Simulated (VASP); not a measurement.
# TePd (P6_3/mmc) in VASP: a series of runs, part 3 of 3

VASP 6.6.1.

## 5. Single point, r2SCAN

This run uses another cell than the first one, of 21.73 Å³/atom.

The input, POSCAR:

```
TePd
1.0
    4.1822878548      0.0000000000      0.0000000000
   -2.0911439274      3.6219675282      0.0000000000
    0.0000000000      0.0000000000      5.7389270077
Te Pd
2 2
Direct
    0.3333333333      0.6666666667      0.2500000000
    0.6666666667      0.3333333333      0.7500000000
    0.0000000000      0.0000000000      0.0000000000
    0.0000000000      0.0000000000      0.5000000000
```

The input, INCAR.step1:

```
SYSTEM = TePd
  ALGO = Normal
  EDIFF = 1E-4
  ENCUT = 520
  GGA = PE
  ISMEAR = 0
  LASPH = .True.
  LCHARG = .False.
  LREAL = .False.
  LWAVE = .True.
  NBANDS = 24
  NELM = 100
  PREC = Accurate
  SIGMA = 0.1
```

The input, INCAR.step2:

```
SYSTEM = TePd
  ALGO = Normal
  EDIFF = 1E-7
  ENCUT = 520
  ISIF = 2
  ISMEAR = 0
  ISTART = 1
  LASPH = .True.
  LCHARG = .False.
  LMIXTAU = .True.
  LREAL = .False.
  LWAVE = .False.
  METAGGA = R2SCAN
  NBANDS = 24
  NELM = 100
  PREC = Accurate
  SIGMA = 0.1
```

The input, KPOINTS:

```
k-points
0
Gamma
  12 12 10
  0 0 0
```

Potentials or basis: VASP PAW PBE potentials, release 64 (Te, Pd).

Started as:

```sh
$ cat potpaw_PBE.64/Te/POTCAR potpaw_PBE.64/Pd/POTCAR > POTCAR
$ cp INCAR.step1 INCAR
$ mpirun -np 1 vasp_std > vasp.out
$ cp INCAR.step2 INCAR
$ mpirun -np 1 vasp_std > vasp.out
```

OUTCAR:

```text
SYSTEM = TePd
   EDIFF = 1E-7
   ENCUT = 520
   ISIF = 2
   ISMEAR = 0
   ISTART = 1
   LASPH = .True.
   LREAL = .False.
   METAGGA = R2SCAN
   NELM = 100
   PREC = Accurate

 ion  position               nearest neighbor table
   1  0.333  0.667  0.250-   3 2.81   4 2.81   3 2.81   4 2.81   3 2.81   4 2.81
   2  0.667  0.333  0.750-   3 2.81   4 2.81   3 2.81   4 2.81   3 2.81   4 2.81
   3  0.000  0.000  0.000-   1 2.81   2 2.81   2 2.81   1 2.81   2 2.81   1 2.81   4 2.87   4 2.87

   4  0.000  0.000  0.500-   1 2.81   2 2.81   2 2.81   1 2.81   2 2.81   1 2.81   3 2.87   3 2.87

  LATTYP: Found a hexagonal cell.
 ALAT       =     4.1822878548
 C/A-ratio  =     1.3721979947

  Lattice vectors:

 A1 = (   4.1822878548,   0.0000000000,   0.0000000000)
 A2 = (  -2.0911439274,   3.6219675282,   0.0000000000)
 A3 = (   0.0000000000,   0.0000000000,   5.7389270077)

Analysis of symmetry for initial positions (statically):
=====================================================================
 Subroutine PRICEL returns:
[... 172 lines left out ...]
  ext. energy  EPLUGINS =         0.00000000
  ---------------------------------------------------
  free energy    TOTEN  =       -98.17568586 eV

  energy without entropy =      -98.16553109  energy(sigma->0) =      -98.17060847

 E-fermi :   8.7400     XC(G=0): -11.6377

 val. band max:        8.7394842758   @ k =   0.2500   0.2500   0.2000
 cond. band min:       8.7413376951   @ k =   0.2500   0.0833   0.4000
 fundamental gap:      0.0018534194
 Fermi energy:         8.7399854386

 k-point     1 :       0.0000    0.0000    0.0000
  band No.  band energies     occupation
      1      -5.0879      2.00000
      2      -2.7296      2.00000
      3       2.1101      2.00000
      4       3.2024      2.00000
      5       3.2024      2.00000
      6       4.2673      2.00000
[... 637 lines left out ...]
     23      16.3582      0.00000
     24      17.6516      0.00000

 [... further k-points ...]
[... 5 lines left out ...]
  --------------------------------------------------------------------------------------
  -------------------------------------------------------------------------------------
  Total        0.0483937      0.0483937      0.0935504     -0.0000000     -0.0000000      0.0000000
  in kB        0.8918884      0.8918884      1.7241188     -0.0000000     -0.0000000      0.0000000
  external PRESSURE =       1.1692986 kB  Pullay stress =       0.0000000 kB

 VOLUME and BASIS-vectors are now :
 -----------------------------------------------------------------------------
  energy-cutoff  :      520.00
  volume of cell :       86.93
      direct lattice vectors                 reciprocal lattice vectors
     4.182287855  0.000000000  0.000000000     0.239103580  0.138046516  0.000000000
    -2.091143927  3.621967528  0.000000000     0.000000000  0.276093033  0.000000000
     0.000000000  0.000000000  5.738927008     0.000000000  0.000000000  0.174248601

 POSITION                                       TOTAL-FORCE (eV/Angst)
 -----------------------------------------------------------------------------------
     -0.00000      2.41465      1.43473        -0.000000      0.000000      0.000000
      2.09114      1.20732      4.30420         0.000000     -0.000000      0.000000
      0.00000      0.00000      0.00000        -0.000000      0.000000      0.000000
      0.00000      0.00000      2.86946        -0.000000      0.000000      0.000000
 -----------------------------------------------------------------------------------
    total drift:                               -0.000000      0.000000      0.000000

  FREE ENERGIE OF THE ION-ELECTRON SYSTEM (eV)
  ---------------------------------------------------
  free  energy   TOTEN  =       -98.1756858560 eV

  energy  without entropy=      -98.1655310859  energy(sigma->0) =      -98.17060847
```

OUTCAR.step1:

```text
SYSTEM = TePd
   EDIFF = 1E-4
   ENCUT = 520
   GGA = PE
   ISMEAR = 0
   LASPH = .True.
   LREAL = .False.
   NELM = 100
[... 879 lines left out ...]
      2.09114      1.20732      4.30420        -0.000000      0.000000      0.000000
      0.00000      0.00000      0.00000        -0.000000      0.000000      0.000000
      0.00000      0.00000      2.86946        -0.000000      0.000000      0.000000
 -----------------------------------------------------------------------------------
    total drift:                               -0.000000      0.000000      0.000000

  FREE ENERGIE OF THE ION-ELECTRON SYSTEM (eV)
  ---------------------------------------------------
  free  energy   TOTEN  =       -18.1453769987 eV

  energy  without entropy=      -18.1354804545  energy(sigma->0) =      -18.14042873
```

It took 32 min on 1 thread of Oxide Virtual Turin-like, shared host; peak memory 0.35 GiB.

Results:

```
Free energy            : -98.1757 eV
Pressure               : 0.1 GPa
Band gap on the k mesh : zero (bands 16 and 17 overlap by 1.24 eV)
```

Caveat: the PAW data sets were made with another functional, which shifts forces and pressure a little; spin-orbit coupling is left out, which moves the levels of the heavy elements.

## 6. Single point, r2SCAN (equal strain along all axes, cell held: +1.0 %)

The input, POSCAR:

```
TePd
1.0
    4.2241107334      0.0000000000      0.0000000000
   -2.1120553667      3.6581872035      0.0000000000
    0.0000000000      0.0000000000      5.7963162777
Te Pd
2 2
Direct
    0.3333333333      0.6666666667      0.2500000000
    0.6666666667      0.3333333333      0.7500000000
    0.0000000000      0.0000000000      0.0000000000
    0.0000000000      0.0000000000      0.5000000000
```

The input, INCAR.step1:

```
SYSTEM = TePd
ALGO     = Normal         ! electronic algorithm
EDIFF    = 1E-4           ! SCF threshold, eV
ENCUT    = 520            ! plane-wave cutoff, eV
GGA      = PE             ! functional
ISMEAR   = 0              ! smearing method
LASPH    = .True.         ! aspherical terms in the spheres
LCHARG   = .False.        ! write CHGCAR
LREAL    = .False.        ! projectors in reciprocal space
LWAVE    = .True.         ! write WAVECAR
NBANDS   = 24             ! bands
NELM     = 60             ! most SCF steps
PREC     = Accurate       ! precision mode
SIGMA    = 0.1            ! smearing width, eV
```

The input, INCAR.step2:

```
SYSTEM = TePd
ALGO     = Normal         ! electronic algorithm
EDIFF    = 1E-6           ! SCF threshold, eV
ENCUT    = 520            ! plane-wave cutoff, eV
ISIF     = 2              ! what is computed and relaxed
ISMEAR   = 0              ! smearing method
ISTART   = 1            
LASPH    = .True.         ! aspherical terms in the spheres
LCHARG   = .True.         ! write CHGCAR
LELF     = .True.         ! ELF
LMIXTAU  = .True.       
LREAL    = .False.        ! projectors in reciprocal space
LVHAR    = .True.       
LWAVE    = .False.        ! write WAVECAR
METAGGA  = R2SCAN         ! meta-GGA
NBANDS   = 24             ! bands
NELM     = 60             ! most SCF steps
PREC     = Accurate       ! precision mode
SIGMA    = 0.1            ! smearing width, eV
```

KPOINTS is that of step 5.

Potentials or basis: VASP PAW PBE potentials, release 64 (Te, Pd).

Started as:

```sh
$ cat potpaw_PBE.64/Te/POTCAR potpaw_PBE.64/Pd/POTCAR > POTCAR
$ cp INCAR.step1 INCAR
$ mpirun -np 1 vasp_std > vasp.out
$ cp INCAR.step2 INCAR
$ mpirun -np 1 vasp_std > vasp.out
```

It took 28 min on 1 thread of Oxide Virtual Turin-like, shared host; peak memory 0.35 GiB.

The run converged. Its results:

```yaml
Free_energy: -98.1533 eV
Pressure: -2.8 GPa
Band_gap_on_the_k_mesh: zero (bands 16 and 17 overlap by 1.20 eV)
```

Stress tensor (GPa, compression positive):
```
-2.89  0.00  0.00
 0.00 -2.89  0.00
 0.00  0.00 -2.66
```

Levels at points of the mesh, in eV from the Fermi level:
```tsv
k point	band 13	band 14	band 15	band 16	band 17	band 18	band 19	band 20
(0.00, 0.00, 0.00)	-1.16	-1.16	-0.39	0.33	1.68	1.68	2.85	3.51
(0.50, 0.00, 0.00)	-2.29	-2.14	-2.12	-1.53	0.77	2.10	4.15	4.40
(0.00, 0.00, 0.50)	-1.80	-1.80	0.76	0.76	0.76	0.76	4.74	4.74
(0.50, 0.00, 0.50)	-2.55	-2.55	-0.41	-0.41	0.41	0.41	3.57	3.57
```

Caveat: the cell differs from its parent crystal (equal strain along all axes, cell held: +1.0 %); the PAW data sets were made with another functional, which shifts forces and pressure a little; spin-orbit coupling is left out, which moves the levels of the heavy elements.

## 7. Single point, r2SCAN (equal strain along all axes, cell held: +2.0 %)

The input, POSCAR:

```
TePd
1.0
    4.2659336119      0.0000000000      0.0000000000
   -2.1329668060      3.6944068788      0.0000000000
    0.0000000000      0.0000000000      5.8537055478
Te Pd
2 2
Direct
    0.3333333333      0.6666666667      0.2500000000
    0.6666666667      0.3333333333      0.7500000000
    0.0000000000      0.0000000000      0.0000000000
    0.0000000000      0.0000000000      0.5000000000
```

The input, INCAR.step1:

```
ALGO     = Normal         # electronic algorithm
EDIFF    = 1E-4           # SCF threshold, eV
ENCUT    = 520            # plane-wave cutoff, eV
GGA      = PE             # functional
ISMEAR   = 0              # smearing method
LASPH    = True           # aspherical terms in the spheres
LCHARG   = False          # write CHGCAR
LREAL    = False          # projectors in reciprocal space
LWAVE    = True           # write WAVECAR
NBANDS   = 24             # bands
NELM     = 80             # most SCF steps
PREC     = Accurate       # precision mode
SIGMA    = 0.1            # smearing width, eV
```

The input, INCAR.step2:

```
ALGO     = Normal         # electronic algorithm
EDIFF    = 1E-7           # SCF threshold, eV
ENCUT    = 520            # plane-wave cutoff, eV
ISIF     = 2              # what is computed and relaxed
ISMEAR   = 0              # smearing method
ISTART   = 1            
LASPH    = True           # aspherical terms in the spheres
LCHARG   = False          # write CHGCAR
LMIXTAU  = True         
LREAL    = False          # projectors in reciprocal space
LWAVE    = False          # write WAVECAR
METAGGA  = R2SCAN         # meta-GGA
NBANDS   = 24             # bands
NELM     = 80             # most SCF steps
PREC     = Accurate       # precision mode
SIGMA    = 0.1            # smearing width, eV
```

The input, KPOINTS:

```
k-points
0
Gamma
  12 12 10
```

Started as:

```sh
$ cat potpaw_PBE.64/Te/POTCAR potpaw_PBE.64/Pd/POTCAR > POTCAR
$ cp INCAR.step1 INCAR
$ mpirun -np 1 vasp_std > vasp.out
$ cp INCAR.step2 INCAR
$ mpirun -np 1 vasp_std > vasp.out
```

Run time: 23 min. Hardware: 1 thread of Oxide Virtual Turin-like, shared host; peak memory 0.36 GiB.

The run converged. Its results:

```
Free energy            : -98.0853 eV
Pressure               : -5.3 GPa
Band gap on the k mesh : zero (bands 16 and 17 overlap by 1.16 eV)
```

Stress tensor (GPa, compression positive):
```
-5.40  0.00  0.00
 0.00 -5.40  0.00
 0.00  0.00 -5.04
```

Levels at points of the mesh, in eV from the Fermi level:
```
           k point  band 13  band 14  band 15  band 16  band 17  band 18  band 19  band 20
(0.00, 0.00, 0.00)    -1.11    -1.11    -0.38     0.31     1.61     1.61     2.91     3.31
(0.50, 0.00, 0.00)    -2.18    -2.04    -2.02    -1.51     0.75     2.01     4.15     4.41
(0.00, 0.00, 0.50)    -1.75    -1.75     0.74     0.74     0.74     0.74     4.66     4.66
(0.50, 0.00, 0.50)    -2.43    -2.43    -0.37    -0.37     0.38     0.38     3.55     3.55
```

Caveat: the cell differs from its parent crystal (equal strain along all axes, cell held: +2.0 %); the cell stands under tension; the PAW data sets were made with another functional, which shifts forces and pressure a little; spin-orbit coupling is left out, which moves the levels of the heavy elements.

## 8. Overview

```tsv
cell	gap on the mesh (eV)	pressure (GPa)
a = 4.057, b = 4.057, c = 5.567 Å, angles 90.0, 90.0, 120.0°, 4 atoms	none	12.4
a = 4.099, b = 4.099, c = 5.624 Å, angles 90.0, 90.0, 120.0°, 4 atoms	none	7.6
a = 4.140, b = 4.140, c = 5.682 Å, angles 90.0, 90.0, 120.0°, 4 atoms	none	3.6
a = 4.182, b = 4.182, c = 5.739 Å, angles 90.0, 90.0, 120.0°, 4 atoms	none	0.1
a = 4.224, b = 4.224, c = 5.796 Å, angles 90.0, 90.0, 120.0°, 4 atoms	none	-2.8
a = 4.266, b = 4.266, c = 5.854 Å, angles 90.0, 90.0, 120.0°, 4 atoms	none	-5.3
```

Alike in all rows: task single point; level r2SCAN; potentials or basis VASP PAW PBE potentials, release 64 (Te, Pd); no spin polarisation; k mesh 12 × 12 × 10; cutoff (eV) 520; smearing gaussian 0.1 eV.

Caveats: the PAW data sets were made with another functional, which shifts forces and pressure a little; spin-orbit coupling is left out, which moves the levels of the heavy elements; the cell stands under pressure (at least some runs); the cell stands under tension (at least some runs).

Total energies depend on the potentials used, so only differences within one code and one set of settings carry meaning.
